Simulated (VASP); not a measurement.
# In2Au: single point with r2SCAN

Crystal: In2Au.

```
CELL_PARAMETERS angstrom
0.00000 3.30806 3.30806
3.30806 0.00000 3.30806
3.30806 3.30806 0.00000
ATOMIC_POSITIONS crystal
In 0.25000 0.25000 0.25000
In 0.75000 0.75000 0.75000
Au 0.00000 0.00000 0.00000
```

| Item | Value |
| --- | --- |
| Program | VASP 6.6.1 |
| Task | single point |
| Functional | r2SCAN |
| Potentials or basis | VASP PAW PBE potentials, release 64 (In_d, Au) |
| Cutoff | 520 eV |
| k mesh | 9 × 9 × 9 |
| Occupations | fermi-dirac, width 0.1 eV |
| Spin | no spin polarisation |
| Dipole correction | no |
| Further INCAR settings | ALGO = Normal; EDIFF = 1e-07; NBANDS = 26 |

* Pressure: -1.1 GPa

Levels at points of the mesh, in eV from the Fermi level:
```csv
k point,band 14,band 15,band 16,band 17,band 18,band 19,band 20,band 21,band 22,band 23
"(0.00, 0.00, 0.00)",-5.80,-4.98,-4.98,0.26,3.02,3.02,3.02,3.66,3.66,3.66
```

Run time: 4 min on 1 thread of Intel Xeon 6975P-C, with other jobs on the host, peak memory 0.25 GiB.

Caveat: the PAW data sets were made with another functional, which shifts forces and pressure a little; spin-orbit coupling is left out, which moves the levels of the heavy elements.
